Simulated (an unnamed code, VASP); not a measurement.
# MnO2: VASP beside the unnamed code, part 2 of 3

Wanted: the spread between two codes on one cell, functional and k mesh. The cell is a member of a volume series, scaled by 0.94 from a relaxed one, so a pressure remains.

VASP 6.6.1 and the unnamed code.

So far. Step 2 (VASP: single point, PBE, DFT+U, volume scaled by 0.94): The magnetic state follows from one typed start and may not be the lowest. Experiment finds antiferromagnetic order in this phase (below 92.7 K, arxiv:2401.02109), so this ferromagnetic run describes another state.

In doubt: warnings of the run leave room for a lower electronic state, so energies may not be the lowest and differences between runs may mislead.

## (3) the unnamed code: single point, PBE, DFT+U, volume scaled by 0.94

Level of this step: the unnamed code beside VASP: Kohn-Sham DFT, plane waves, PBE, DFT+U (unnamed code).

The unnamed code runs on its default PAW (the set named soft_2) files.

The same cell, functional, mesh and smearing now go to the unnamed code, which takes its cutoff from its data sets.

Input file input.yaml:

```yaml
crystal:
  lattice:
    - [4.3606950854, 0.0, 0.0]
    - [0.0, 4.3606950854, 0.0]
    - [0.0, 0.0, 2.8363316693]
  atoms:
    - { symbol: Mn, position: [0.5, 0.5, 0.5], spin: 2.799 }
    - { symbol: Mn, position: [0.0, 0.0, 0.0], spin: 2.799 }
    - { symbol: O, position: [0.805569741, 0.194430259, 0.5], spin: 0.054 }
    - { symbol: O, position: [0.694430259, 0.694430259, 0.0], spin: 0.054 }
    - { symbol: O, position: [0.194430259, 0.805569741, 0.5], spin: 0.054 }
    - { symbol: O, position: [0.305569741, 0.305569741, 0.0], spin: 0.054 }
hamiltonian:
  xc: pbe
  pseudopotentials: { kind: paw }
  hubbard: { sites: [{ species: Mn, l: d, u_eff: 1.0 }] }
magnetization:
  spin_polarized: true
kpoints:
  mp_grid: { grid: [5, 5, 7] }
scf:
  occupations: { method: gaussian, width: 0.05 }
  n_extra_bands: 9
output:
  forces: true
  stress: true
  eigenvalues: true
```

The run is started by

```bash
$ dft run input.yaml --threads 4 --pin off --max-ram 9216MiB --backend cpu --events-out ev --progress --plain --runs-dir out
```

Numbers of over 12 decimals in the logs are rounded to 6 here.

Log:

```text
Mn: projections on atomic orbitals take those of the free atom [Ne] 3s2 3p6 3d5 4s2, of charge +0.00 (hamiltonian.pseudopotentials.projection_atoms); the dataset's partial waves leave at most 9.0e-7 of an orbital's norm unspanned inside its sphere
O: projections on atomic orbitals take those of the free atom [He] 2s2 2p4, of charge +0.00 (hamiltonian.pseudopotentials.projection_atoms); the dataset's partial waves leave at most 1.9e-8 of an orbital's norm unspanned inside its sphere
scf.n_extra_bands = 9 over 27 filled bands (N_el = 54.0): the run solves 36 bands
Engine: dft, aarch64-unknown-linux-gnu
Pseudopotentials: kind: paw
Pseudopotential: Mn, paw, valence charge 15, recommended cutoff 420 eV (normal), Mn.paw
Pseudopotential: O, paw, valence charge 6, recommended cutoff 420 eV (normal), O.paw
Functional definition: PBE
  parameter kappa = 0.804
  parameter beta = 0.066725
  exchange = pbe_x(kappa = kappa, mu = beta*pi^2/3)
  correlation = pbe_c(beta = beta)
Crystal: 6 atoms, lattice volume = 53.935 Å³
Basis set: ecut = 420 eV, 1057 PW (Γ), exchange–correlation on 60×60×40 points (8 copies of the dense FFT grid, shifted against one another)
Bands: 36, of which v1, the nominal top of the filled ones, is band 27 counted from 1 (26 counted from 0)
Symmetry: 16 space group operations
Space group: P42/mnm (ITA 136), of the structure as read, at distance tolerance 3.8e-5 Å
Magnetic group: BNS 136.495 (UNI 1155), of the structure as read, at distance tolerance 3.8e-5 Å
k-points: 24 of 175
Non-local potential: Mn, projectors of the file, l = 0: 3, l = 1: 2, l = 2: 3, l = 3: 1
Non-local potential: O, projectors of the file, l = 0: 2, l = 1: 2, l = 2: 1
PAW form: soft (Blöchl's): semilocal exchange-correlation on the pseudo side does not see the compensation charge
PAW one-centre angular grid: Mn, 590 points (default); XC on 64 Gauss nodes
PAW one-centre angular grid: O, 110 points (default); XC on 64 Gauss nodes
Initial density: superposition of atomic densities (chi_scale 0.1, normalization cell, long waves kept (reshape's long-wave potential 0.00 eV rms))
Starting moments: Σ|m| = 5.814 μB on 6 of 6 sites
Initial wavefunctions: pseudopotential atomic-orbital guess
Functional: x = pbe(κ = 0.804, μ = 0.219515), c = pbe(β = 0.066725)
SCF iter   1: F=—  HF=-10067.471877 eV  |F-HF|=—  |Δ(HF+E_count)|=         —  Δρ=1.85e-1 (↑1.14e-1 ↓1.85e-1)  dr2=4.51e1  dr2_m=1.10e0  M=3.933 μB ∫|m|=4.194 μB  β_m=0.30  ethr=3.10e-3  ⟨swp⟩=5.7  Hψ=5938  notcnv=0
preconditioner: auto → Kerker (q_TF=auto, 2.729 Å⁻¹)  [metal: Δε(μ)=0.006 eV  Ē_g=10.703 eV  σ=0.050 eV  W_gap=0.07  n_scr=18 (ndim 8)  ℏωp=31.2 eV  f_vac=0.000  D(μ)=11.73/eV (n_scr^D=216)]
spin=Collinear: Kerker preconditioning applied to the charge; magnetization (m = ρ↑ − ρ↓) channel mixes plain (no charge-response kernel on spin).
SCF iter   2: F=—  HF=-10066.036442 eV  |F-HF|=—  |Δ(HF+E_count)|=    1.44e0  Δρ=1.02e-1 (↑7.87e-2 ↓1.02e-1)  dr2=1.00e1  dr2_m=8.87e-1  M=6.000 μB ∫|m|=6.166 μB  β_m=0.30  ethr=3.10e-3  ⟨swp⟩=3.1  Hψ=4061  notcnv=0  defer=90
preconditioner: auto → Resta (q_TF=auto, 2.729 Å⁻¹)  ε∞=7.9  [insulator: Δε(μ)=0.125 eV  Ē_g=11.863 eV  σ=0.050 eV  W_gap=0.92  n_scr=18 (ndim 8)  ℏωp=31.2 eV  f_vac=0.000  D(μ)=0.04/eV (n_scr^D=0)  ε∞_Penn≈7.9]
spin=Collinear: Resta preconditioning applied to the charge; magnetization (m = ρ↑ − ρ↓) channel mixes plain (no charge-response kernel on spin).
SCF iter   3: F=—  HF=-10065.379002 eV  |F-HF|=—  |Δ(HF+E_count)|=   6.57e-1  Δρ=5.20e-2 (↑4.58e-2 ↓5.20e-2)  dr2=2.02e0  dr2_m=4.61e-1  M=6.000 μB ∫|m|=6.185 μB  β_m=1.00  ethr=3.10e-3  ⟨swp⟩=3.7  Hψ=3672  notcnv=0  defer=91
SCF iter   4: F=—  HF=-10065.727785 eV  |F-HF|=—  |Δ(HF+E_count)|=   3.49e-1  Δρ=3.53e-2 (↑2.92e-2 ↓3.53e-2)  dr2=1.84e0  dr2_m=2.30e-2  M=5.985 μB ∫|m|=6.199 μB  β_m=0.30  ethr=3.10e-3  ⟨swp⟩=3.0  Hψ=3692  notcnv=0  defer=92
SCF iter   5: F=—  HF=-10065.710896 eV  |F-HF|=—  |Δ(HF+E_count)|=   1.69e-2  Δρ=1.28e-2 (↑1.06e-2 ↓1.28e-2)  dr2=2.26e-1  dr2_m=2.35e-3  M=6.000 μB ∫|m|=6.213 μB  β_m=0.30  ethr=3.10e-3  ⟨swp⟩=2.5  Hψ=2458  notcnv=0  defer=89
Mixer restart at iter 5: flushing history
spin-set hold released at iteration 5 (site moments contracting): the magnetisation degrees of freedom join the quasi-Newton model from the next iteration; the mixer history was flushed
SCF iter   6: F=—  HF=-10065.786848 eV  |F-HF|=—  |Δ(HF+E_count)|=   7.60e-2  Δρ=4.62e-3 (↑3.02e-3 ↓4.62e-3)  dr2=1.09e-2  dr2_m=1.51e-3  M=6.000 μB ∫|m|=6.208 μB  β_m=0.38  ethr=4.19e-4  ⟨swp⟩=2.0  Hψ=2338  notcnv=0  defer=89
SCF iter   7: F=—  HF=-10065.854324 eV  |F-HF|=—  |Δ(HF+E_count)|=   6.75e-2  Δρ=3.38e-3 (↑2.70e-3 ↓3.38e-3)  dr2=1.29e-2  dr2_m=7.02e-4  M=6.000 μB ∫|m|=6.200 μB  β_m=0.59  ethr=2.02e-5  ⟨swp⟩=2.7  Hψ=3259  notcnv=0  defer=93
SCF iter   8: F=—  HF=-10065.893625 eV  |F-HF|=—  |Δ(HF+E_count)|=   3.93e-2  Δρ=1.10e-3 (↑7.16e-4 ↓1.10e-3)  dr2=5.35e-4  dr2_m=2.80e-4  M=6.000 μB ∫|m|=6.182 μB  β_m=0.75  ethr=2.02e-5  ⟨swp⟩=2.0  Hψ=2963  notcnv=0  defer=93
SCF iter   9: F=—  HF=-10065.894303 eV  |F-HF|=—  |Δ(HF+E_count)|=   6.78e-4  Δρ=5.90e-4 (↑3.21e-4 ↓5.90e-4)  dr2=1.77e-4  dr2_m=7.53e-5  M=6.000 μB ∫|m|=6.176 μB  β_m=0.88  ethr=9.91e-7  ⟨swp⟩=2.3  Hψ=2509  notcnv=0  defer=93
SCF iter  10: F=—  HF=-10065.894446 eV  |F-HF|=—  |Δ(HF+E_count)|=   1.43e-4  Δρ=1.67e-4 (↑1.67e-4 ↓9.73e-5)  dr2=2.36e-5  dr2_m=7.71e-7  M=6.000 μB ∫|m|=6.170 μB  β_m=0.94  ethr=3.28e-7  ⟨swp⟩=2.0  Hψ=2527  notcnv=0  defer=93
SCF iter  11: F=—  HF=-10065.894445 eV  |F-HF|=—  |Δ(HF+E_count)|=   7.71e-7  Δρ=3.39e-5 (↑3.39e-5 ↓2.78e-5)  dr2=1.54e-6  dr2_m=8.76e-9  M=6.000 μB ∫|m|=6.170 μB  β_m=0.97  ethr=4.37e-8  ⟨swp⟩=1.6  Hψ=1999  notcnv=0  defer=93
SCF iter  12: F=—  HF=-10065.894445 eV  |F-HF|=—  |Δ(HF+E_count)|=   3.02e-8  Δρ=1.13e-5 (↑1.13e-5 ↓9.17e-6)  dr2=2.20e-7  dr2_m=1.94e-9  M=6.000 μB ∫|m|=6.170 μB  β_m=0.98  ethr=2.85e-9  ⟨swp⟩=2.8  Hψ=2965  notcnv=0  defer=93
SCF iter  13: F=-10065.894445 eV  HF=-10065.894445 eV  |F-HF|=9.84e-10  |Δ(HF+E_count)|=   5.22e-9  Δρ=2.38e-6 (↑1.26e-6 ↓2.38e-6)  dr2=6.07e-9  dr2_m=2.83e-10  M=6.000 μB ∫|m|=6.170 μB  ethr=1.85e-10  ⟨swp⟩=9.2  Hψ=6061  notcnv=0
SCF 1 converged in 13 iterations: F = -10065.894445 eV  dr2 = 6.07e-9
  greatest PAW one-centre occupation: 1.000 electrons in one spin orbital (limit 2), on the Mn atom at site 0 (counted from 0), in its partial waves of l = 0
WARN: an SCF from ferrimagnetic starting moments (-2.80, 2.80, 0.05, 0.05, 0.05, 0.05 Bohr magnetons, atom by atom) was not made, by what the run has read of turns of its moments that order reads lower: the deck asks for what bars it, or types moments that do (magnetization.spin_polarized, in the input reference, names some of the keys), or the run goes by scf.lower_state_search: light, the default, which as a rule tries one only behind a close that has lost an order of both signs, or on which an open d or half-filled 4f shell of a PAW file has lost a moment that was set nearer to Hund's than to what is left; [rest of the remark cut]
SCF converged after 13 iterations
Magnetization: 6.0000 μB (30.0000 up, 24.0000 down)
Absolute magnetization: 6.1926 μB (∫|ρ↑−ρ↓|, with the PAW one-centre terms)
Spin contamination: 0.0593 ħ² per cell (⟨S²⟩ above its minimum at these occupations)
Per-site moments (μB) at R_I (Å): [(2.395093, 0.766062), (2.395093, 0.766062), (0.085477, 0.766062), (0.085477, 0.766062), (0.085477, 0.766062), (0.085477, 0.766062)]
Free energy (F): -10065.894445 eV
Harris-Foulkes:  -10065.894445 eV  (|F-HF|=9.84e-10)
Internal energy: -10065.894325 eV  (E = F + TS)
E sigma→0 (E₀):  -10065.894385 eV
Entropy (-TS):   -0.000120 eV (-0.020 meV/atom)
Fermi energy:    11.333354 eV
--- Per-component energies (eV) ---
  E_band       = -562.055739
  E_kinetic    = 1304.547545
  E_local      = -5393.883863  (includes V_loc(G=0)·N_el)
  E_nonlocal   = 665.655447
  E_hartree    = 2124.841009
  E_xc         = -522.652213
  E_vxc        = -668.057406  (∫ρ·V_xc dr)
  E_hubbard    = 1.393978  (on-site DFT+U / exact-exchange correction)
  E_vhub       = -2.272885  (the Hubbard potential's part of the band-sum identity)
  E_paw        = -3221.049883  (= ΣΔE_a)
  E_vpaw       = -717.738184  (= ΣTr[D̂ρ^β])
  E_aug_tail   = 0.009975  (compensation charges beyond the density's cutoff)
  E_ewald      = -5024.756321
  E_smearing   = -0.000120  (= −TS)
  E_closure    = 0.000000  (closes the sum)
  Σ components = -10065.894445   (vs F -10065.894445, Δ=0.00e0)
--- Forces (eV/Å), atoms counted from 1 ---
  atom   1  Mn     0.00000000     0.00000000     0.00000000
  atom   2  Mn     0.00000000    -0.00000000     0.00000000
  atom   3  O     -0.19311465     0.19311465     0.00000000
  atom   4  O      0.19311465     0.19311465     0.00000000
  atom   5  O      0.19311465    -0.19311465     0.00000000
  atom   6  O     -0.19311465    -0.19311465     0.00000000
  max |Σ_I F_I| component: 5.55e-17 eV/Å
--- Stress (GPa, compression-positive) ---
       14.326795       0.000000       0.000000
        0.000000      14.326795       0.000000
        0.000000       0.000000      17.639033
  P = ⅓ Tr σ = 15.4309 GPa (154.309 kbar)
--- Band table (eV; the first three rows and the last of 48) ---
  k-point 0 ↑: bands = [... 23 lower, 8.3471, 8.6743, 9.7552, 10.2350, 10.2350, 10.8117, 11.0682, 11.3712, ... 5 higher]
  k-point 1 ↑: bands = [... 23 lower, 8.1813, 8.8444, 9.6600, 10.4882, 10.4882, 10.5477, 10.9699, 11.7549, ... 5 higher]
  k-point 2 ↑: bands = [... 23 lower, 8.2130, 8.7782, 9.4536, 10.0391, 10.6928, 10.8587, 10.8587, 12.3129, ... 5 higher]
  k-point 23 ↓: bands = [... 23 lower, 10.0265, 12.4612, 12.9080, 12.9466, 12.9793, 13.2728, 13.6580, 14.2698, ... 5 higher]
Occupation matrices written to <dir>
```

Elapsed: 5.4 s, on 4 threads of Arm Neoverse N1, shared host; peak memory 0.42 GiB; 17 s of CPU time.

The run ends at a pressure of 15.43 GPa, with forces up to 0.27 eV/Å.

## (4) Side by side

Known differences besides the potentials themselves: U acts on the PAW sphere in VASP and on atomic orbitals in the unnamed code, so only states and trends compare; the data sets hold 54 valence electrons in the unnamed code (default PAW (the set named soft_2) files) and 50 in VASP; the cutoff is 420 eV in the unnamed code and 520 eV in VASP; site moments are counted in spheres of each program's own size. Total energies have different zeros and are not compared.

Compared:

| quantity | unnamed code | VASP | difference |
| --- | --- | --- | --- |
| pressure (GPa) | 15.43 | 16.57 | -1.14 |
| pressure without the unnamed code's Pulay correction (GPa) | 14.52 | 16.57 | -2.05 |
| gap on the k mesh (eV) | 0.112 | 0.100 | +0.011 |
| total moment (μB) | 6.00 | 6.00 | 0.00 |
| moment on Mn1 (μB) | 2.40 | 2.75 | -0.35 |
| moment on Mn2 (μB) | 2.40 | 2.75 | -0.35 |
| moment on O3 (μB) | 0.09 | 0.08 | +0.01 |
| moment on O4 (μB) | 0.09 | 0.08 | +0.01 |
| moment on O5 (μB) | 0.09 | 0.08 | +0.01 |
| moment on O6 (μB) | 0.09 | 0.08 | +0.01 |

Forces (eV/Å; atoms numbered as in POSCAR):

| atom | unnamed code x, y, z | VASP x, y, z |
| --- | --- | --- |
| Mn1 | 0.000, 0.000, 0.000 | 0.000, 0.000, 0.000 |
| Mn2 | 0.000, 0.000, 0.000 | 0.000, 0.000, 0.000 |
| O3 | -0.193, 0.193, 0.000 | -0.220, 0.220, 0.000 |
| O4 | 0.193, 0.193, 0.000 | 0.220, 0.220, 0.000 |
| O5 | 0.193, -0.193, 0.000 | 0.220, -0.220, 0.000 |
| O6 | -0.193, -0.193, 0.000 | -0.220, -0.220, 0.000 |

The forces differ by 18 meV/Å r.m.s., which is 12.1 % of the r.m.s. force of 0.15 eV/Å (both taken over all components). A gap on the mesh is an upper bound, since the band edges may lie between its points. The unnamed code's pressure holds a Pulay correction of 0.91 GPa; VASP's holds none.

## (5) VASP: single point, PBE, DFT+U, volume scaled by 0.96

With cell and atoms fixed, the geometry can't cause a difference; cores, projectors, grids and the points listed under the comparison can. The cell compared in this pair holds 55.08 Å³, against 53.93 Å³ for the pair before.

Input file INCAR:

```
SYSTEM = MnO2
PREC = Accurate
ENCUT = 520
EDIFF = 1E-06
NELM = 100
ISMEAR = 0
SIGMA = 0.05
LREAL = .FALSE.
ALGO = Normal
GGA = PE
NBANDS = 34
ISPIN = 2
MAGMOM = 2.799 2.799 0.054 0.054 0.054 0.054
LDAU = .TRUE.
LDAUTYPE = 2
LDAUL = 2 -1
LDAUU = 1 0
LDAUJ = 0 0
LDAUPRINT = 1
LASPH = .TRUE.
LMAXMIX = 4
LORBIT = 11
LWAVE = .FALSE.
LCHARG = .FALSE.
KPAR = 2
ISIF = 2
```

Input file POSCAR:

```
MnO2
1.0
    4.3914052176      0.0000000000      0.0000000000
    0.0000000000      4.3914052176      0.0000000000
    0.0000000000      0.0000000000      2.8563064941
Mn O
2 4
Direct
    0.5000000000      0.5000000000      0.5000000000
    0.0000000000      0.0000000000      0.0000000000
    0.8055697410      0.1944302590      0.5000000000
    0.6944302590      0.6944302590      0.0000000000
    0.1944302590      0.8055697410      0.5000000000
    0.3055697410      0.3055697410      0.0000000000
```

Input file KPOINTS:

```
Automatic mesh
0
Gamma
5 5 7
0 0 0
```

PAW data sets: Mn_pv and O (PBE family, release 64).

The run is started by

```bash
$ mpirun -np 2 vasp_std
```

Log:

```text
[... set-up lines as in an earlier step ...]
 entering main loop
       N       E                     dE             d eps       ncg     rms          rms(c)
DAV:   1     0.630261787002E+03    0.63026E+03   -0.27922E+04  3344   0.176E+03
DAV:   2    -0.254969704594E+01   -0.63281E+03   -0.57751E+03  3596   0.512E+02
DAV:   3    -0.606995334608E+02   -0.58150E+02   -0.57119E+02  3396   0.168E+02
DAV:   4    -0.618382711861E+02   -0.11387E+01   -0.11351E+01  3476   0.247E+01
[...]
DAV:  14    -0.461992559820E+02    0.13833E-04   -0.23674E-04  3720   0.152E-01    0.440E-02
DAV:  15    -0.461992608035E+02   -0.48214E-05   -0.39043E-05  3514   0.715E-02    0.274E-02
DAV:  16    -0.461992603908E+02    0.41267E-06   -0.70874E-06  2978   0.199E-02
   1 F= -.46199260E+02 E0= -.46199092E+02  d E =-.335945E-03  mag=     5.9995
```

Parts of OUTCAR (step 5):

```text
  Total        3.3254635      3.3254635      4.1091348      0.0000000      0.0000000      0.0000000
  in kB       96.7277159     96.7277159    119.5223535      0.0000000      0.0000000      0.0000000
  external PRESSURE =     104.3259284 kB  Pullay stress =       0.0000000 kB

 POSITION                                       TOTAL-FORCE (eV/Angst)
 -----------------------------------------------------------------------------------
      2.19570      2.19570      1.42815         0.000000      0.000000     -0.000000
      0.00000      0.00000      0.00000         0.000000      0.000000     -0.000000
      3.53758      0.85382      1.42815        -0.141635      0.141635     -0.000000
      3.04952      3.04952      0.00000         0.141635      0.141635     -0.000000
      0.85382      3.53758      1.42815         0.141635     -0.141635      0.000000
      1.34188      1.34188      0.00000        -0.141635     -0.141635      0.000000
 -----------------------------------------------------------------------------------
    total drift:                                0.000000      0.000000      0.000000

  FREE ENERGIE OF THE ION-ELECTRON SYSTEM (eV)
  ---------------------------------------------------
  free  energy   TOTEN  =       -46.1992603908 eV

  energy  without entropy=      -46.1989244462  energy(sigma->0) =      -46.19909242

 magnetization (x)
# of ion       s       p       d       tot
------------------------------------------
    1        0.018   0.030   2.716   2.764
    2        0.018   0.030   2.716   2.764
    3       -0.000   0.069   0.000   0.069
    4       -0.000   0.069   0.000   0.069
    5       -0.000   0.069   0.000   0.069
    6       -0.000   0.069   0.000   0.069
--------------------------------------------------
tot          0.035   0.337   5.433   5.805

[... 1 part as in an earlier step ...]

[... 2 further parts left out ...]
[key lines of the parts left out:]
E-fermi :   5.3225
```

The run ends at a pressure of 10.43 GPa, with forces up to 0.20 eV/Å.

## (6) the unnamed code: single point, PBE, DFT+U, volume scaled by 0.96

The same cell, functional, mesh and smearing now go to the unnamed code, which takes its cutoff from its data sets.

The cell is a member of a volume series, scaled by 0.96 from a relaxed one, so a pressure remains.

Changes to input.yaml since step 3:

```diff
@@ -2,5 +2,5 @@
   lattice:
-    - [4.3606950854, 0.0, 0.0]
-    - [0.0, 4.3606950854, 0.0]
-    - [0.0, 0.0, 2.8363316693]
+    - [4.3914052176, 0.0, 0.0]
+    - [0.0, 4.3914052176, 0.0]
+    - [0.0, 0.0, 2.8563064941]
   atoms:
```

The run is started by

```bash
$ dft run input.yaml --threads 4 --pin off --max-ram 9216MiB --backend cpu --events-out ev --progress --plain --runs-dir out
```

Log:

```text
[...]
Crystal: 6 atoms, lattice volume = 55.082 Å³
Basis set: ecut = 420 eV, 1073 PW (Γ), exchange–correlation on 60×60×40 points (8 copies of the dense FFT grid, shifted against one another)
Bands: 36, of which v1, the nominal top of the filled ones, is band 27 counted from 1 (26 counted from 0)
Symmetry: 16 space group operations
[...]
k-point 1 ↑: bands = [... 23 lower, 7.7989, 8.4483, 9.2820, 10.1176, 10.1176, 10.2014, 10.5404, 11.2689, ... 5 higher]
  k-point 2 ↑: bands = [... 23 lower, 7.8946, 8.3768, 9.0456, 9.7037, 10.2761, 10.4596, 10.4596, 11.8235, ... 5 higher]
  k-point 23 ↓: bands = [... 23 lower, 9.6820, 12.0915, 12.5210, 12.5572, 12.5887, 12.8770, 13.2475, 13.7925, ... 5 higher]
Occupation matrices written to <dir>
[key lines of the parts left out:]
SCF converged after 15 iterations
Magnetization: 6.0000 μB (30.0000 up, 24.0000 down)
Free energy (F): -10065.982988 eV
Fermi energy:    10.896540 eV
P = ⅓ Tr σ = 9.3620 GPa (93.620 kbar)
```

It took 6.5 s on 4 threads; peak memory 0.42 GiB; 21 s of CPU time.

The run ends at a pressure of 9.36 GPa, with forces up to 0.16 eV/Å.

## (7) Differences

The two programs side by side:

| quantity | unnamed code | VASP | difference |
| --- | --- | --- | --- |
| pressure (GPa) | 9.36 | 10.43 | -1.07 |
| pressure without the unnamed code's Pulay correction (GPa) | 8.47 | 10.43 | -1.96 |
| total moment (μB) | 6.00 | 6.00 | 0.00 |
| moment on Mn1 (μB) | 2.42 | 2.76 | -0.34 |
| moment on Mn2 (μB) | 2.42 | 2.76 | -0.34 |
| moment on O3 (μB) | 0.08 | 0.07 | +0.01 |
| moment on O4 (μB) | 0.08 | 0.07 | +0.01 |
| moment on O5 (μB) | 0.08 | 0.07 | +0.01 |
| moment on O6 (μB) | 0.08 | 0.07 | +0.01 |

Forces (eV/Å; atoms numbered as in POSCAR):

| atom | unnamed code x, y, z | VASP x, y, z |
| --- | --- | --- |
| Mn1 | 0.000, 0.000, 0.000 | 0.000, 0.000, 0.000 |
| Mn2 | 0.000, 0.000, 0.000 | 0.000, 0.000, 0.000 |
| O3 | -0.116, 0.116, 0.000 | -0.142, 0.142, 0.000 |
| O4 | 0.116, 0.116, 0.000 | 0.142, 0.142, 0.000 |
| O5 | 0.116, -0.116, 0.000 | 0.142, -0.142, 0.000 |
| O6 | -0.116, -0.116, 0.000 | -0.142, -0.142, 0.000 |

The forces differ by 17 meV/Å r.m.s., which is 18.2 % of the r.m.s. force of 0.09 eV/Å (both taken over all components). The unnamed code's pressure holds a Pulay correction of 0.89 GPa; VASP's holds none.

[end of part 2 of 3]

[Lines on the potential files, build, host, timing and source positions are cut from VASP's logs without a mark.]

[Logs are printed without paths, hosts, clocks, repeated set-up lines and the standing remarks that a program may print on its own settings, such as how far it seeks lower states.]

[Hosts, paths, dates, database ids (printed as entryN), source tags and the programs' standing remarks are cut or masked in the printed files.]
